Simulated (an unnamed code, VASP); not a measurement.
# Cross-check of HfMo2 between VASP and the unnamed code, part 2 of 2

One calculation is typed for both programs; each brings its own data sets. How far apart do they land? The cell is taken from a series of runs on this material, whose earlier steps may have relaxed, scaled, displaced or heated it; both programs get it as it stands.

VASP 6.6.1 and the unnamed code.

So far: Starting point; the unnamed code: relaxation of cell and atoms, PBE.

### 3. VASP: relaxation of cell and atoms, PBE

Level of this step: PBE; plane waves and PAW (Hf_pv, Mo_sv) (VASP).

The same cell, functional, mesh and smearing now go to VASP, with its own data sets.

Lines of VASP's logs that name or quote its potential files are left out.

Contents of INCAR:

```
SYSTEM = HfMo2
PREC = Accurate
ENCUT = 500
EDIFF = 1E-07
NELM = 120
ISMEAR = -1
SIGMA = 0.05
LREAL = .FALSE.
ALGO = Normal
GGA = PE
NBANDS = 47
LASPH = .TRUE.
LORBIT = 11
LWAVE = .FALSE.
LCHARG = .FALSE.
ISIF = 3
IBRION = 2
NSW = 80
EDIFFG = -0.005
GGA_COMPAT = .FALSE.
NELMIN = 4
KPAR = 2
```

Contents of POSCAR:

```
HfMo2
1.0
    0.0000000000      3.7750000000      3.7750000000
    3.7750000000      0.0000000000      3.7750000000
    3.7750000000      3.7750000000      0.0000000000
Hf Mo
2 4
Direct
    0.0000000000      0.0000000000      0.0000000000
    0.2500000000      0.2500000000      0.2500000000
    0.6250000000      0.6250000000      0.6250000000
    0.1250000000      0.6250000000      0.6250000000
    0.6250000000      0.6250000000      0.1250000000
    0.6250000000      0.1250000000      0.6250000000
```

Contents of KPOINTS:

```
Automatic mesh
0
Gamma
8 8 8
0 0 0
```

The projector-augmented-wave data sets are Hf_pv and Mo_sv (PBE family, release 64).

The run is started by

```
$ mpirun -np 2 vasp_std
```

Numbers of over 12 decimals in the logs are rounded to 6 here.

The program printed:

```text
[banner, memory and clock lines left out]
running    2 mpi-ranks, on    1 nodes
 distrk:  each k-point on    1 cores,    2 groups
 distr:  one band on    1 cores,    1 groups

 POSCAR found type information on POSCAR HfMo
 POSCAR found :  2 types and       6 ions
 LDA part: xc-table for (Slater+PW92), standard interpolation
 POSCAR, INCAR and KPOINTS ok, starting setup
 FFT: planning ... GRIDC
 FFT: planning ... GRID_SOFT
 FFT: planning ... GRID
 WAVECAR not read
 entering main loop
       N       E                     dE             d eps       ncg     rms          rms(c)
DAV:   1     0.782868711502E+03    0.78287E+03   -0.45247E+04  2782   0.160E+03
DAV:   2    -0.337729566421E+02   -0.81664E+03   -0.79612E+03  2939   0.495E+02
DAV:   3    -0.670241579897E+02   -0.33251E+02   -0.31585E+02  3636   0.836E+01
DAV:   4    -0.678023554509E+02   -0.77820E+00   -0.77097E+00  3319   0.103E+01
DAV:   5    -0.678173069046E+02   -0.14951E-01   -0.14939E-01  3386   0.143E+00    0.792E+01
DAV:   6    -0.652454592071E+02    0.25718E+01   -0.43819E+00  2908   0.121E+01    0.438E+01
DAV:   7    -0.647016811469E+02    0.54378E+00   -0.34243E+00  3191   0.825E+00    0.122E+01
DAV:   8    -0.646810213961E+02    0.20660E-01   -0.88278E-01  3469   0.277E+00    0.361E+00
DAV:   9    -0.646214617084E+02    0.59560E-01   -0.33798E-01  3375   0.260E+00    0.342E-01
DAV:  10    -0.646212568735E+02    0.20483E-03   -0.70726E-03  3278   0.356E-01    0.184E-01
DAV:  11    -0.646212776401E+02   -0.20767E-04   -0.12380E-03  3356   0.139E-01    0.253E-01
DAV:  12    -0.646212042439E+02    0.73396E-04   -0.28479E-04  3484   0.481E-02    0.301E-02
DAV:  13    -0.646212035744E+02    0.66952E-06   -0.13835E-05  3125   0.169E-02    0.953E-03
DAV:  14    -0.646212039692E+02   -0.39484E-06   -0.23606E-06  3499   0.609E-03    0.204E-03
DAV:  15    -0.646212040426E+02   -0.73456E-07   -0.74478E-08  2015   0.112E-03
   1 F= -.64621204E+02 E0= -.64612570E+02  d E =-.646212E+02
 curvature:   0.00 expect dE= 0.000E+00 dE for cont linesearch  0.000E+00
 trial: gam= 0.00000 g(F)=  0.691E-48 g(S)=  0.293E-01 ort = 0.000E+00 (trialstep = 0.100E+01)
 search vector abs. value=  0.293E-01
 bond charge predicted
       N       E                     dE             d eps       ncg     rms          rms(c)
DAV:   1    -0.652966092673E+02   -0.67541E+00   -0.16151E+01  2747   0.274E+01    0.112E+01
DAV:   2    -0.648077084598E+02    0.48890E+00   -0.44415E+00  3290   0.954E+00    0.576E+00
DAV:   3    -0.646194814142E+02    0.18823E+00   -0.10557E+00  3369   0.268E+00    0.105E+00
DAV:   4    -0.646020466740E+02    0.17435E-01   -0.12982E-01  2959   0.192E+00    0.885E-01
DAV:   5    -0.646025511096E+02   -0.50444E-03   -0.33032E-03  3386   0.249E-01    0.630E-01
DAV:   6    -0.646034827337E+02   -0.93162E-03   -0.36122E-03  3353   0.213E-01    0.265E-01
DAV:   7    -0.646033312017E+02    0.15153E-03   -0.45952E-04  3629   0.671E-02    0.121E-01
DAV:   8    -0.646033252125E+02    0.59892E-05   -0.86511E-05  3571   0.313E-02    0.168E-02
DAV:   9    -0.646033229936E+02    0.22189E-05   -0.32993E-06  3185   0.942E-03    0.863E-03
DAV:  10    -0.646033237873E+02   -0.79366E-06   -0.10628E-07  2091   0.154E-03    0.345E-03
DAV:  11    -0.646033237984E+02   -0.11109E-07   -0.22717E-08  1779   0.557E-04
   2 F= -.64603324E+02 E0= -.64593593E+02  d E =0.178802E-01
 trial-energy change:    0.017880  1 .order    0.017487   -0.029286    0.064259
 step:   0.3077(harm=  0.3131)  dis= 0.00000  next Energy=   -64.625698 (dE=-0.449E-02)
 bond charge predicted
       N       E                     dE             d eps       ncg     rms          rms(c)
DAV:   1    -0.649499544299E+02   -0.34663E+00   -0.76283E+00  2761   0.187E+01    0.806E+00
DAV:   2    -0.647041262441E+02    0.24583E+00   -0.19247E+00  3247   0.638E+00    0.370E+00
DAV:   3    -0.646331786150E+02    0.70948E-01   -0.33088E-01  3292   0.159E+00    0.668E-01
DAV:   4    -0.646250521091E+02    0.81265E-02   -0.51309E-02  2868   0.124E+00    0.745E-01
DAV:   5    -0.646252269831E+02   -0.17487E-03   -0.13454E-03  3417   0.162E-01    0.543E-01
DAV:   6    -0.646256726153E+02   -0.44563E-03   -0.15328E-03  3255   0.173E-01    0.697E-02
DAV:   7    -0.646256516183E+02    0.20997E-04   -0.77330E-05  3250   0.341E-02    0.304E-02
DAV:   8    -0.646256496857E+02    0.19326E-05   -0.23765E-05  3438   0.190E-02    0.187E-02
DAV:   9    -0.646256498654E+02   -0.17970E-06   -0.51386E-06  3337   0.105E-02    0.597E-03
DAV:  10    -0.646256494376E+02    0.42779E-06   -0.40984E-07  2395   0.327E-03    0.182E-03
DAV:  11    -0.646256493875E+02    0.50095E-07   -0.11268E-08  1699   0.567E-04
   3 F= -.64625649E+02 E0= -.64616702E+02  d E =-.444534E-02
 curvature:  -0.16 expect dE=-0.834E-07 dE for cont linesearch -0.834E-07
 trial: gam= 0.00000 g(F)=  0.462E-50 g(S)=  0.533E-06 ort =-0.125E-03 (trialstep = 0.862E+00)
 search vector abs. value=  0.533E-06
 reached required accuracy - stopping structural energy minimisation
```

Parts of OUTCAR (step 3):

```text
ion  position               nearest neighbor table
   1  0.000  0.000  0.000-   4 3.13   6 3.13   4 3.13   5 3.13   3 3.13   4 3.13   6 3.13   5 3.13
                             5 3.13   6 3.13   3 3.13   3 3.13   2 3.27   2 3.27   2 3.27   2 3.27
   2  0.250  0.250  0.250-   4 3.13   6 3.13   5 3.13   3 3.13   4 3.13   6 3.13   4 3.13   5 3.13
                             5 3.13   6 3.13   3 3.13   3 3.13   1 3.27   1 3.27   1 3.27   1 3.27
   3  0.625  0.625  0.625-   4 2.67   5 2.67   6 2.67   5 2.67   6 2.67   4 2.67   1 3.13   2 3.13
                             1 3.13   2 3.13   1 3.13   2 3.13
   4  0.125  0.625  0.625-   3 2.67   5 2.67   6 2.67   3 2.67   5 2.67   6 2.67   1 3.13   2 3.13
                             2 3.13   1 3.13   2 3.13   1 3.13
   5  0.625  0.625  0.125-   3 2.67   3 2.67   4 2.67   6 2.67   6 2.67   4 2.67   1 3.13   2 3.13
                             1 3.13   2 3.13   1 3.13   2 3.13
   6  0.625  0.125  0.625-   3 2.67   5 2.67   3 2.67   4 2.67   5 2.67   4 2.67   1 3.13   2 3.13
                             1 3.13   2 3.13   1 3.13   2 3.13

  LATTYP: Found a face centered cubic cell.
 ALAT       =     7.5500000000

 Subroutine GETGRP returns: Found 48 space group operations
 (whereof 24 operations were pure point group operations)

The static configuration has the point symmetry T_d .
 The point group associated with its full space group is O_h .

 Found     29 irreducible k-points:

   k-points           NKPTS =     29   k-points in BZ     NKDIM =     29   number of bands    NBANDS=     47

   dimension x,y,z NGX =    40 NGY =   40 NGZ =   40
   dimension x,y,z NGXF=    80 NGYF=   80 NGZF=   80

   ENCUT  =  500.0 eV  36.75 Ry    6.06 a.u.   9.73  9.73  9.73*2*pi/ulx,y,z

   NELECT =      76.0000    total number of electrons

 k-points in reciprocal lattice and weights: Automatic mesh
   0.00000000  0.00000000  0.00000000       0.002
   0.12500000  0.00000000  0.00000000       0.016
   0.25000000  0.00000000  0.00000000       0.016
   0.37500000  0.00000000  0.00000000       0.016
   0.50000000  0.00000000  0.00000000       0.008
   0.12500000  0.12500000  0.00000000       0.012
   0.25000000  0.12500000  0.00000000       0.047
   0.37500000  0.12500000  0.00000000       0.047
   0.50000000  0.12500000  0.00000000       0.047
[...]
-0.37500000  0.50000000  0.12500000       0.023
  -0.25000000  0.50000000  0.25000000       0.012

 average (electrostatic) potential at core
       1 -33.2712       2 -33.2712       3 -72.4469       4 -72.4469       5 -72.4469
       6 -72.4469

 E-fermi :   8.8383

 k-point     1 :       0.0000    0.0000    0.0000
  band No.  band energies     occupation
    ...
     30       5.9615      2.00000
     31       6.3836      2.00000
     32       6.3836      2.00000
     33       8.4625      1.99891
     34       8.4625      1.99891
     35       9.2253      0.00087
     36       9.2253      0.00087
     37       9.2253      0.00087
     38       9.7508      0.00000
     39       9.7508      0.00000
    ...

 k-point     2 :       0.1250    0.0000    0.0000
  band No.  band energies     occupation
    ...
     31       6.4526      2.00000
     32       6.4526      2.00000
     33       8.4136      1.99959
     34       8.4136      1.99959
     35       8.8591      0.79546
     36       9.0104      0.06209
     37       9.0104      0.06209
     38       9.7705      0.00000
     39       9.8048      0.00000
     40       9.8048      0.00000
    ...

 k-point     3 :       0.2500    0.0000    0.0000
  band No.  band energies     occupation
    ...
     33       8.0800      2.00000
     34       8.2365      1.99999
     35       8.2365      1.99999
     36       8.5642      1.99171
     37       8.5642      1.99171
     38       9.6089      0.00000
     39       9.8741      0.00000
     40       9.8741      0.00000
     41      10.2043      0.00000
     42      10.2043      0.00000
    ...

  Total       -0.0047006     -0.0047006     -0.0047006      0.0000000      0.0000000      0.0000000
  in kB       -0.0694279     -0.0694279     -0.0694279      0.0000000      0.0000000      0.0000000
  external PRESSURE =      -0.0694279 kB  Pullay stress =       0.0000000 kB

  energy-cutoff  :      500.00
  volume of cell :      108.47
      direct lattice vectors                 reciprocal lattice vectors
    -0.000000000  3.785290413  3.785290413    -0.132090261  0.132090261  0.132090261
     3.785290413 -0.000000000  3.785290413     0.132090261 -0.132090261  0.132090261
     3.785290413  3.785290413  0.000000000     0.132090261  0.132090261 -0.132090261

 POSITION                                       TOTAL-FORCE (eV/Angst)
 -----------------------------------------------------------------------------------
      0.00000      0.00000      0.00000         0.000000     -0.000000     -0.000000
      1.89265      1.89265      1.89265        -0.000000     -0.000000      0.000000
      4.73161      4.73161      4.73161        -0.000000      0.000000     -0.000000
      4.73161      2.83897      2.83897        -0.000000      0.000000     -0.000000
      2.83897      2.83897      4.73161        -0.000000      0.000000     -0.000000
      2.83897      4.73161      2.83897        -0.000000      0.000000     -0.000000
 -----------------------------------------------------------------------------------
    total drift:                                0.000000      0.000000      0.000000

  FREE ENERGIE OF THE ION-ELECTRON SYSTEM (eV)
  ---------------------------------------------------
  free  energy   TOTEN  =       -64.6256493875 eV

  energy  without entropy=      -64.6077537158  energy(sigma->0) =      -64.61670155

 reached required accuracy - stopping structural energy minimisation

 total charge
# of ion       s       p       d       tot
------------------------------------------
    1        0.347   6.468   1.441   8.256
    2        0.347   6.468   1.441   8.256
    3        2.406   6.184   3.953  12.543
    4        2.406   6.184   3.953  12.543
    5        2.406   6.184   3.953  12.543
    6        2.406   6.184   3.953  12.543
--------------------------------------------------
tot         10.319  37.671  18.696  66.686

[... 3 further parts left out ...]
```

CONTCAR:

```
HfMo2
   1.00000000000000
    -0.0000000000000000    3.7852904125109670    3.7852904125109670
     3.7852904125109670   -0.0000000000000000    3.7852904125109670
     3.7852904125109670    3.7852904125109670    0.0000000000000000
  Hf              Mo
     2     4
Direct
     0.0000000000000000    0.0000000000000000    0.0000000000000000
     0.2500000000000000    0.2500000000000000    0.2500000000000000
     0.6250000000000000    0.6250000000000000    0.6250000000000000
     0.1250000000000000    0.6250000000000000    0.6250000000000000
     0.6250000000000000    0.6250000000000000    0.1250000000000000
     0.6250000000000000    0.1250000000000000    0.6250000000000000
```

Harder data sets than Hf_pv exist (the GW ones), and pressures, volumes and forces can shift noticeably with them.

### 4. Comparison

Known differences besides the potentials themselves: the data sets hold 108 valence electrons in the unnamed code (on its PAW soft_1 files) and 76 in VASP; the cutoff is 420 eV in the unnamed code and 500 eV in VASP; the unnamed code adds a Pulay correction to the stress that steers its cell, VASP none. Total energies have different zeros and are not compared.

Compared:

```csv
quantity,unnamed code,VASP,difference
volume (Å³),108.51,108.47,+0.04 %
"edge a after relaxation, in the typed setting (Å)",5.354,5.353,+0.01 %
```

### 5. VASP: relaxation of cell and atoms, r2SCAN

The relaxed volume is the usual yardstick between codes: in a stiff, nearly cubic crystal its relative difference is about their pressure difference at one cell divided by the bulk modulus.

Changes to INCAR since step 3:

```diff
@@ -2,3 +2,3 @@
 PREC = Accurate
-ENCUT = 500
+ENCUT = 550
 EDIFF = 1E-07
@@ -9,5 +9,5 @@
 ALGO = Normal
-GGA = PE
+METAGGA = R2SCAN
+LASPH = .TRUE.
 NBANDS = 47
-LASPH = .TRUE.
 LORBIT = 11
@@ -21,2 +21,3 @@
 NELMIN = 4
+LMIXTAU = .TRUE.
 KPAR = 2
```

POSCAR is that of step 3.

KPOINTS is that of step 3.

The run is started by

```
$ mpirun -np 2 vasp_std
```

The program printed:

```text
[banner, memory and clock lines left out]
running    2 mpi-ranks, on    1 nodes
[...]
|                                                                             |
|               ----> ADVICE to this user running VASP <----                  |
|                                                                             |
|     You enforced a specific xc type in the INCAR file but a different       |
|     [... a line on the potential file left out ...]
|     I HOPE YOU KNOW WHAT YOU ARE DOING!                                     |
|                                                                             |

 LDA part: xc-table for (None), standard interpolation
 POSCAR, INCAR and KPOINTS ok, starting setup
[...]
entering main loop
       N       E                     dE             d eps       ncg     rms          rms(c)
DAV:   1     0.695570245198E+03    0.69557E+03   -0.48763E+04  2766   0.178E+03
DAV:   2    -0.189354466729E+03   -0.88492E+03   -0.86280E+03  2929   0.531E+02
[...]
DAV:   9    -0.195682035284E+03   -0.78708E-07   -0.22253E-06  3217   0.936E-03    0.291E-03
DAV:  10    -0.195682035320E+03   -0.36567E-07   -0.37295E-07  2487   0.408E-03
   2 F= -.19568204E+03 E0= -.19567396E+03  d E =0.520165E-03
 trial-energy change:    0.000520  1 .order    0.000495   -0.000726    0.001716
 step:   0.2847(harm=  0.2972)  dis= 0.00000  next Energy=  -195.682658 (dE=-0.103E-03)
[...]
N       E                     dE             d eps       ncg     rms          rms(c)
DAV:   1    -0.195690735102E+03   -0.86998E-02   -0.20233E-01  2747   0.313E+00    0.132E+00
DAV:   2    -0.195684341300E+03    0.63938E-02   -0.45160E-02  3225   0.101E+00    0.576E-01
DAV:   3    -0.195682840768E+03    0.15005E-02   -0.66639E-03  3317   0.229E-01    0.108E-01
DAV:   4    -0.195682628624E+03    0.21214E-03   -0.12321E-03  2941   0.195E-01    0.121E-01
[...]
DAV:   9    -0.195682656919E+03   -0.41774E-06   -0.10453E-06  3217   0.632E-03    0.134E-03
DAV:  10    -0.195682657392E+03   -0.47337E-06   -0.15720E-07  1959   0.265E-03    0.139E-03
DAV:  11    -0.195682657376E+03    0.16495E-07   -0.21098E-08  1489   0.741E-04
   3 F= -.19568266E+03 E0= -.19567446E+03  d E =-.101891E-03
[...]
reached required accuracy - stopping structural energy minimisation
```

OUTCAR, selected parts (step 5):

```text
  Total       -0.0069908     -0.0069908     -0.0069908      0.0000000      0.0000000     -0.0000000
  in kB       -0.1042247     -0.1042247     -0.1042247      0.0000000      0.0000000     -0.0000000
  external PRESSURE =      -0.1042247 kB  Pullay stress =       0.0000000 kB

 POSITION                                       TOTAL-FORCE (eV/Angst)
 -----------------------------------------------------------------------------------
      0.00000      0.00000      0.00000        -0.000000      0.000000      0.000000
      1.88675      1.88675      1.88675        -0.000000     -0.000000     -0.000000
      4.71688      4.71688      4.71688         0.000000     -0.000000      0.000000
      4.71688      2.83013      2.83013         0.000000     -0.000000      0.000000
      2.83013      2.83013      4.71688         0.000000     -0.000000      0.000000
      2.83013      4.71688      2.83013         0.000000     -0.000000      0.000000
 -----------------------------------------------------------------------------------
    total drift:                                0.000000      0.000000      0.000000

  FREE ENERGIE OF THE ION-ELECTRON SYSTEM (eV)
  ---------------------------------------------------
  free  energy   TOTEN  =      -195.6826573756 eV

  energy  without entropy=     -195.6662712403  energy(sigma->0) =     -195.67446431

[... 2 parts as in an earlier step ...]

[... 2 further parts left out ...]
[key lines of the parts left out:]
E-fermi :   8.8579
```

### 6. The unnamed code: relaxation of cell and atoms, r2SCAN

The same cell, functional, mesh and smearing now go to the unnamed code, which takes its cutoff from its data sets.

The cell is taken from a series of runs on this material, whose earlier steps may have relaxed, scaled, displaced or heated it; both programs get it as it stands.

Contents of input.yaml:

```yaml
crystal:
  lattice:
    - [0.0, 3.775, 3.775]
    - [3.775, 0.0, 3.775]
    - [3.775, 3.775, 0.0]
  atoms:
    - { symbol: Hf, position: [0.0, 0.0, 0.0] }
    - { symbol: Hf, position: [0.25, 0.25, 0.25] }
    - { symbol: Mo, position: [0.625, 0.625, 0.625] }
    - { symbol: Mo, position: [0.125, 0.625, 0.625] }
    - { symbol: Mo, position: [0.625, 0.625, 0.125] }
    - { symbol: Mo, position: [0.625, 0.125, 0.625] }
kpoints:
  mp_grid: { grid: [8, 8, 8] }
scf:
  occupations: { method: fermi_dirac, width: 0.05 }
hamiltonian:
  xc: r2scan
  pseudopotentials: { kind: paw, paw: { folder: soft_1 } }
relax:
  f_tol: 0.01
  max_steps: 60
  cell: { stress_tol: 0.02 }
output:
  forces: true
  stress: true
```

The run is started by

```
$ dft run input.yaml --threads 4 --pin off --max-ram 10240MiB --backend cpu --events-out ev --progress --plain --runs-dir out
```

The program printed:

```text
[...]
Crystal: 6 atoms, lattice volume = 107.592 Å³
Basis set: ecut = 500 eV, 2733 PW (Γ), exchange–correlation on 160×160×160 points (64 copies of the dense FFT grid, shifted against one another)
Bands: 65, of which v1, the nominal top of the filled ones, is band 54 counted from 1 (53 counted from 0)
Symmetry: 48 space group operations
[...]
k-points: 29 of 512
[...]
cell:  # Å, volume = 107.4270 Å³
    - [0.0, 3.773067, 3.773067]
    - [3.773067, 0, 3.773067]
    - [3.773067, 3.773067, 0]
  atoms:
    - { symbol: Hf, position: [0, 0, 0] }
    - { symbol: Hf, position: [0.25, 0.25, 0.25] }
    - { symbol: Mo, position: [0.625, 0.625, 0.625] }
    - { symbol: Mo, position: [0.125, 0.625, 0.625] }
    - { symbol: Mo, position: [0.625, 0.625, 0.125] }
    - { symbol: Mo, position: [0.625, 0.125, 0.625] }
[key lines of the parts left out:]
SCF converged after 4 iterations
Free energy (F): -51339.115383 eV
Fermi energy:    19.317989 eV
P = ⅓ Tr σ = -0.0016 GPa (-0.016 kbar)
```

Run time: 22 s. Hardware: 4 threads of Arm Neoverse V2, shared host; peak memory 0.85 GiB.

### 7. Comparison

What differs besides the data sets and the points named for the pairs above, as far as they apply: VASP keeps PBE cores, the unnamed code makes them for the functional; the data sets hold 108 valence electrons in the unnamed code (on its PAW soft_1 files) and 76 in VASP; the cutoff is 500 eV in the unnamed code and 550 eV in VASP. Total energies have different zeros and are not compared.

The two programs side by side:

```csv
quantity,unnamed code,VASP,difference
volume (Å³),107.43,107.46,-0.03 %
"edge a after relaxation, in the typed setting (Å)",5.336,5.337,-0.01 %
```

### 8. Results

```json
{
  "difference in volume (relaxation of cell and atoms, PBE)": "0.036 %",
  "difference in volume (relaxation of cell and atoms, r2SCAN)": "-0.035 %"
}
```

In words: The difference in volume is 0.036 % (relaxation of cell and atoms, PBE), within the 1.2 % picked in this series as the mark of a large difference, as far as the stopping tolerances let one tell. The data sets hold unlike numbers of valence electrons (108 in the unnamed code and 76 in VASP), so part of the differences may come from the potentials. 3 further pairs of this series are not shown here. Such differences can come from data sets, numerical settings and the points named under the comparisons, not from the functional's error against experiment.

[Lines on the potential files, build, host, timing and source positions are cut from VASP's logs without a mark.]

[Logs are printed without paths, hosts, clocks, repeated set-up lines and the standing remarks that a program may print on its own settings, such as how far it seeks lower states.]

[Hosts, paths, dates, database ids (printed as entryN), source tags and the programs' standing remarks are cut or masked in the printed files.]

[VASP runs that did not converge can be left out without a line of their own.]
